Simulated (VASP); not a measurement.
# FeSb (P6_3/mmc) in VASP: single point with PBEsol

Aim: the single point of FeSb with PBEsol.

All numbers are computed with VASP 6.6.1; they aren't measurements. Logs are shortened: lines on timing, memory, paths and dates and some standing lists are left out, and cuts for length are marked.

## (1) Starting point

Symmetry: P6_3/mmc, No. 194, hexagonal system. Conventional cell: a = 4.060 Å, b = 4.060 Å, c = 5.130 Å, α = 90.00°, β = 90.00°, γ = 120.00°. Around Fe (site symmetry -3m) lie 2 Fe at 2.56 Å and 6 Sb at 2.67 Å. Sb (site symmetry -6m2) has 6 Fe at 2.67 Å as nearest neighbours.

## (2) Single point, PBEsol, collinear spin, typed start

Contents of INCAR:

```
SYSTEM = FeSb
PREC = Accurate
ENCUT = 520
EDIFF = 1E-6
ISMEAR = -1
SIGMA = 0.1
LREAL = .False.
LASPH = .True.
NELM = 150
ALGO = Normal
ISIF = 2
LWAVE = .False.
LCHARG = .False.
ISPIN = 2
MAGMOM = 3.5 3.5 0 0
LORBIT = 11
LMAXMIX = 4
GGA = PS
NBANDS = 25
```

Contents of KPOINTS:

```
Automatic mesh
0
Gamma
  7 7 5
  0 0 0
```

Contents of POSCAR:

```
FeSb
1.0
    4.0600000000      0.0000000000      0.0000000000
   -2.0300000000      3.5160600000      0.0000000000
    0.0000000000      0.0000000000      5.1300000000
Fe Sb
2 2
Direct
    0.0000000000      0.0000000000      0.0000000000
    0.0000000000      0.0000000000      0.5000000000
    0.3333333333      0.6666666667      0.2500000000
    0.6666666667      0.3333333333      0.7500000000
```

Potentials or basis: VASP PAW PBE potentials, release 64 (Fe, Sb).

Run with:

```console
cat potpaw_PBE.64/Fe/POTCAR potpaw_PBE.64/Sb/POTCAR > POTCAR
mpirun -np 1 vasp_std > vasp.out
```

OUTCAR:

```text
SYSTEM = FeSb
   PREC = Accurate
   ENCUT = 520
   EDIFF = 1E-6
   ISMEAR = -1
   LREAL = .False.
   LASPH = .True.
   NELM = 150
   ISIF = 2
   ISPIN = 2
   LORBIT = 11
   GGA = PS

 ion  position               nearest neighbor table
   1  0.000  0.000  0.000-   2 2.56   2 2.56   3 2.67   4 2.67   3 2.67   4 2.67   4 2.67   3 2.67

   2  0.000  0.000  0.500-   1 2.56   1 2.56   3 2.67   4 2.67   3 2.67   4 2.67   4 2.67   3 2.67

   3  0.333  0.667  0.250-   1 2.67   2 2.67   1 2.67   2 2.67   1 2.67   2 2.67   4 3.47   4 3.47
                             4 3.47   4 3.47   4 3.47   4 3.47
   4  0.667  0.333  0.750-   1 2.67   2 2.67   1 2.67   2 2.67   1 2.67   2 2.67   3 3.47   3 3.47
                             3 3.47   3 3.47   3 3.47   3 3.47

  LATTYP: Found a hexagonal cell.
 ALAT       =     4.0600000000
 C/A-ratio  =     1.2635467980

  Lattice vectors:

 A1 = (   4.0600000000,   0.0000000000,   0.0000000000)
 A2 = (  -2.0300000000,   3.5160600000,   0.0000000000)
 A3 = (   0.0000000000,   0.0000000000,   5.1300000000)

Analysis of symmetry for initial positions (statically):
=====================================================================
 Subroutine PRICEL returns:
 Original cell was already a primitive cell.

 Routine SETGRP: Setting up the symmetry group for a
 hexagonal supercell.

 Subroutine GETGRP returns: Found 24 space group operations
 (whereof 12 operations were pure point group operations)
 out of a pool of 24 trial point group operations.

The static configuration has the point symmetry D_3d.
 The point group associated with its full space group is D_6h.

Analysis of symmetry for dynamics (positions and initial velocities):
=====================================================================
 Subroutine PRICEL returns:
 Original cell was already a primitive cell.

 Routine SETGRP: Setting up the symmetry group for a
 hexagonal supercell.

 Subroutine GETGRP returns: Found 24 space group operations
 (whereof 12 operations were pure point group operations)
 out of a pool of 24 trial point group operations.

The dynamic configuration has the point symmetry D_3d.
 The point group associated with its full space group is D_6h.

Analysis of structural, dynamic, and magnetic symmetry:
=====================================================================
 Subroutine PRICEL returns:
 Original cell was already a primitive cell.

 Routine SETGRP: Setting up the symmetry group for a
 hexagonal supercell.

 Subroutine GETGRP returns: Found 24 space group operations
 (whereof 12 operations were pure point group operations)
 out of a pool of 24 trial point group operations.

[... 133 lines left out ...]
   LEPSILON=     F    determine dielectric tensor
   LRPA    =     F    only Hartree local field effects (RPA)
 spin polarized calculation
  energy-cutoff  :      520.00
  volume of cell :       73.23
 maximum number of plane-waves:      1999
 NGX is ok and might be reduce to    30
   NGX = 15   NGY = 15   NGZ = 19

 number of electron      26.0000008 magnetization       3.0367095

 Free energy of the ion-electron system (eV)
  ---------------------------------------------------
  ext. energy  EPLUGINS =         0.00000000
  ---------------------------------------------------
  free energy    TOTEN  =       -27.01185066 eV

  energy without entropy =      -26.85888241  energy(sigma->0) =      -26.93536653

 E-fermi :   7.8705     XC(G=0): -11.3768

 val. band max:        7.8631960377   @ k =   0.2857   0.0000   0.0000
 cond. band min:       7.8759714776   @ k =   0.2857   0.0000   0.2000
 fundamental gap:      0.0127754399
 Fermi energy:         7.8704648442

 spin component 1

 k-point     1 :       0.0000    0.0000    0.0000
  band No.  band energies     occupation
      1      -4.4263      1.00000
      2      -0.0977      1.00000
      3       2.2736      1.00000
      4       4.0523      1.00000
      5       4.0523      1.00000
      6       4.8495      1.00000
[... 661 lines left out ...]
     24      16.9381      0.00000
     25      17.4358      0.00000
 Fermi energy:         7.8704648442

 spin component 2

 k-point     1 :       0.0000    0.0000    0.0000
  band No.  band energies     occupation
      1      -4.4497      1.00000
      2      -0.1706      1.00000
      3       2.4147      1.00000
      4       4.7323      1.00000
      5       4.7323      1.00000
      6       5.8225      1.00000
[... 661 lines left out ...]
     24      17.0340      0.00000
     25      17.5690      0.00000

------------------------ aborting loop because EDIFF is reached ----------------------------------------

  FORCE on cell =-STRESS in cart. coord.  units (eV):
  Direction    XX          YY          ZZ          XY          YZ          ZX
  --------------------------------------------------------------------------------------
  -------------------------------------------------------------------------------------
  Total       -3.6430236     -3.6430171     -4.6198675      0.0000000     -0.0000000      0.0000000
  in kB      -79.7026737    -79.7025313   -101.0742253      0.0000000     -0.0000000      0.0000000
  external PRESSURE =     -86.8264768 kB  Pullay stress =       0.0000000 kB

 VOLUME and BASIS-vectors are now :
 -----------------------------------------------------------------------------
  energy-cutoff  :      520.00
  volume of cell :       73.23
      direct lattice vectors                 reciprocal lattice vectors
     4.060000000  0.000000000  0.000000000     0.246305419  0.142204627  0.000000000
    -2.030000000  3.516060000  0.000000000     0.000000000  0.284409254  0.000000000
     0.000000000  0.000000000  5.130000000     0.000000000  0.000000000  0.194931774

 POSITION                                       TOTAL-FORCE (eV/Angst)
 -----------------------------------------------------------------------------------
      0.00000      0.00000      0.00000         0.000000      0.000000      0.000000
      0.00000      0.00000      2.56500         0.000000      0.000000      0.000000
     -0.00000      2.34404      1.28250         0.000000     -0.000000      0.000000
      2.03000      1.17202      3.84750        -0.000000      0.000000     -0.000000
 -----------------------------------------------------------------------------------
    total drift:                                0.000000      0.000000     -0.000000

  FREE ENERGIE OF THE ION-ELECTRON SYSTEM (eV)
  ---------------------------------------------------
  free  energy   TOTEN  =       -27.0118506566 eV

  energy  without entropy=      -26.8588824102  energy(sigma->0) =      -26.93536653

 total charge

# of ion       s       p       d       tot
------------------------------------------
    1        0.404   0.433   6.369   7.207
    2        0.404   0.433   6.369   7.207
    3        1.120   1.237   0.070   2.428
    4        1.120   1.237   0.070   2.428
--------------------------------------------------
tot          3.048   3.341  12.880  19.269

 magnetization (x)

# of ion       s       p       d       tot
------------------------------------------
    1        0.011   0.007   1.610   1.629
    2        0.011   0.007   1.610   1.629
    3       -0.001  -0.072  -0.002  -0.074
    4       -0.001  -0.072  -0.002  -0.074
--------------------------------------------------
tot          0.022  -0.129   3.216   3.108
```

OSZICAR:

```text
N       E                     dE             d eps       ncg     rms          rms(c)
DAV:   1     0.151468390648E+03    0.15147E+03   -0.10136E+04  2408   0.100E+03
DAV:   2    -0.200777783747E+02   -0.17155E+03   -0.16007E+03  2428   0.230E+02
DAV:   3    -0.287229837731E+02   -0.86452E+01   -0.82907E+01  3110   0.645E+01
DAV:   4    -0.289207920369E+02   -0.19781E+00   -0.19729E+00  2772   0.899E+00
DAV:   5    -0.289270484247E+02   -0.62564E-02   -0.62556E-02  2976   0.181E+00    0.163E+01
DAV:   6    -0.331466707581E+02   -0.42196E+01   -0.28252E+01  2829   0.835E+01    0.273E+01
DAV:   7    -0.270097371836E+02    0.61369E+01   -0.23612E+01  2855   0.627E+01    0.472E+00
DAV:   8    -0.270550872342E+02   -0.45350E-01   -0.89531E-01  2543   0.469E+00    0.227E+00
DAV:   9    -0.270147048361E+02    0.40382E-01   -0.86804E-02  3040   0.354E+00    0.864E-01
DAV:  10    -0.270123095623E+02    0.23953E-02   -0.42777E-03  2837   0.451E-01    0.339E-01
DAV:  11    -0.270120008460E+02    0.30872E-03   -0.12800E-03  3188   0.357E-01    0.241E-01
DAV:  12    -0.270118318683E+02    0.16898E-03   -0.21195E-04  3317   0.164E-01    0.886E-02
DAV:  13    -0.270118479480E+02   -0.16080E-04   -0.94850E-05  3391   0.102E-01    0.378E-02
DAV:  14    -0.270118507919E+02   -0.28439E-05   -0.17893E-05  3285   0.328E-02    0.187E-02
DAV:  15    -0.270118506566E+02    0.13531E-06   -0.12402E-06  1615   0.887E-03
   1 F= -.27011851E+02 E0= -.26935367E+02  d E =-.152968E+00  mag=     3.0376
```

It took 1.8 min on 1 thread of Intel Xeon 6975P-C, shared host; peak memory 0.25 GiB.

What came out:

| Item | Value |
| --- | --- |
| Free energy | -27.0119 eV |
| Pressure | -8.7 GPa |
| Band gap on the k mesh | none (metal or under the smearing width) |
| Net moment | 3.04 μB per cell |
| Site moments | Fe +1.63; Sb -0.07 μB |
| Valence electrons inside the program's atomic spheres | Fe 7.21; Sb 2.43 |

Stress tensor (GPa, compression positive):
```
 -7.97   0.00   0.00
  0.00  -7.97   0.00
  0.00   0.00 -10.11
```

Caveat: the PAW data sets were made with another functional, which shifts forces and pressure a little.
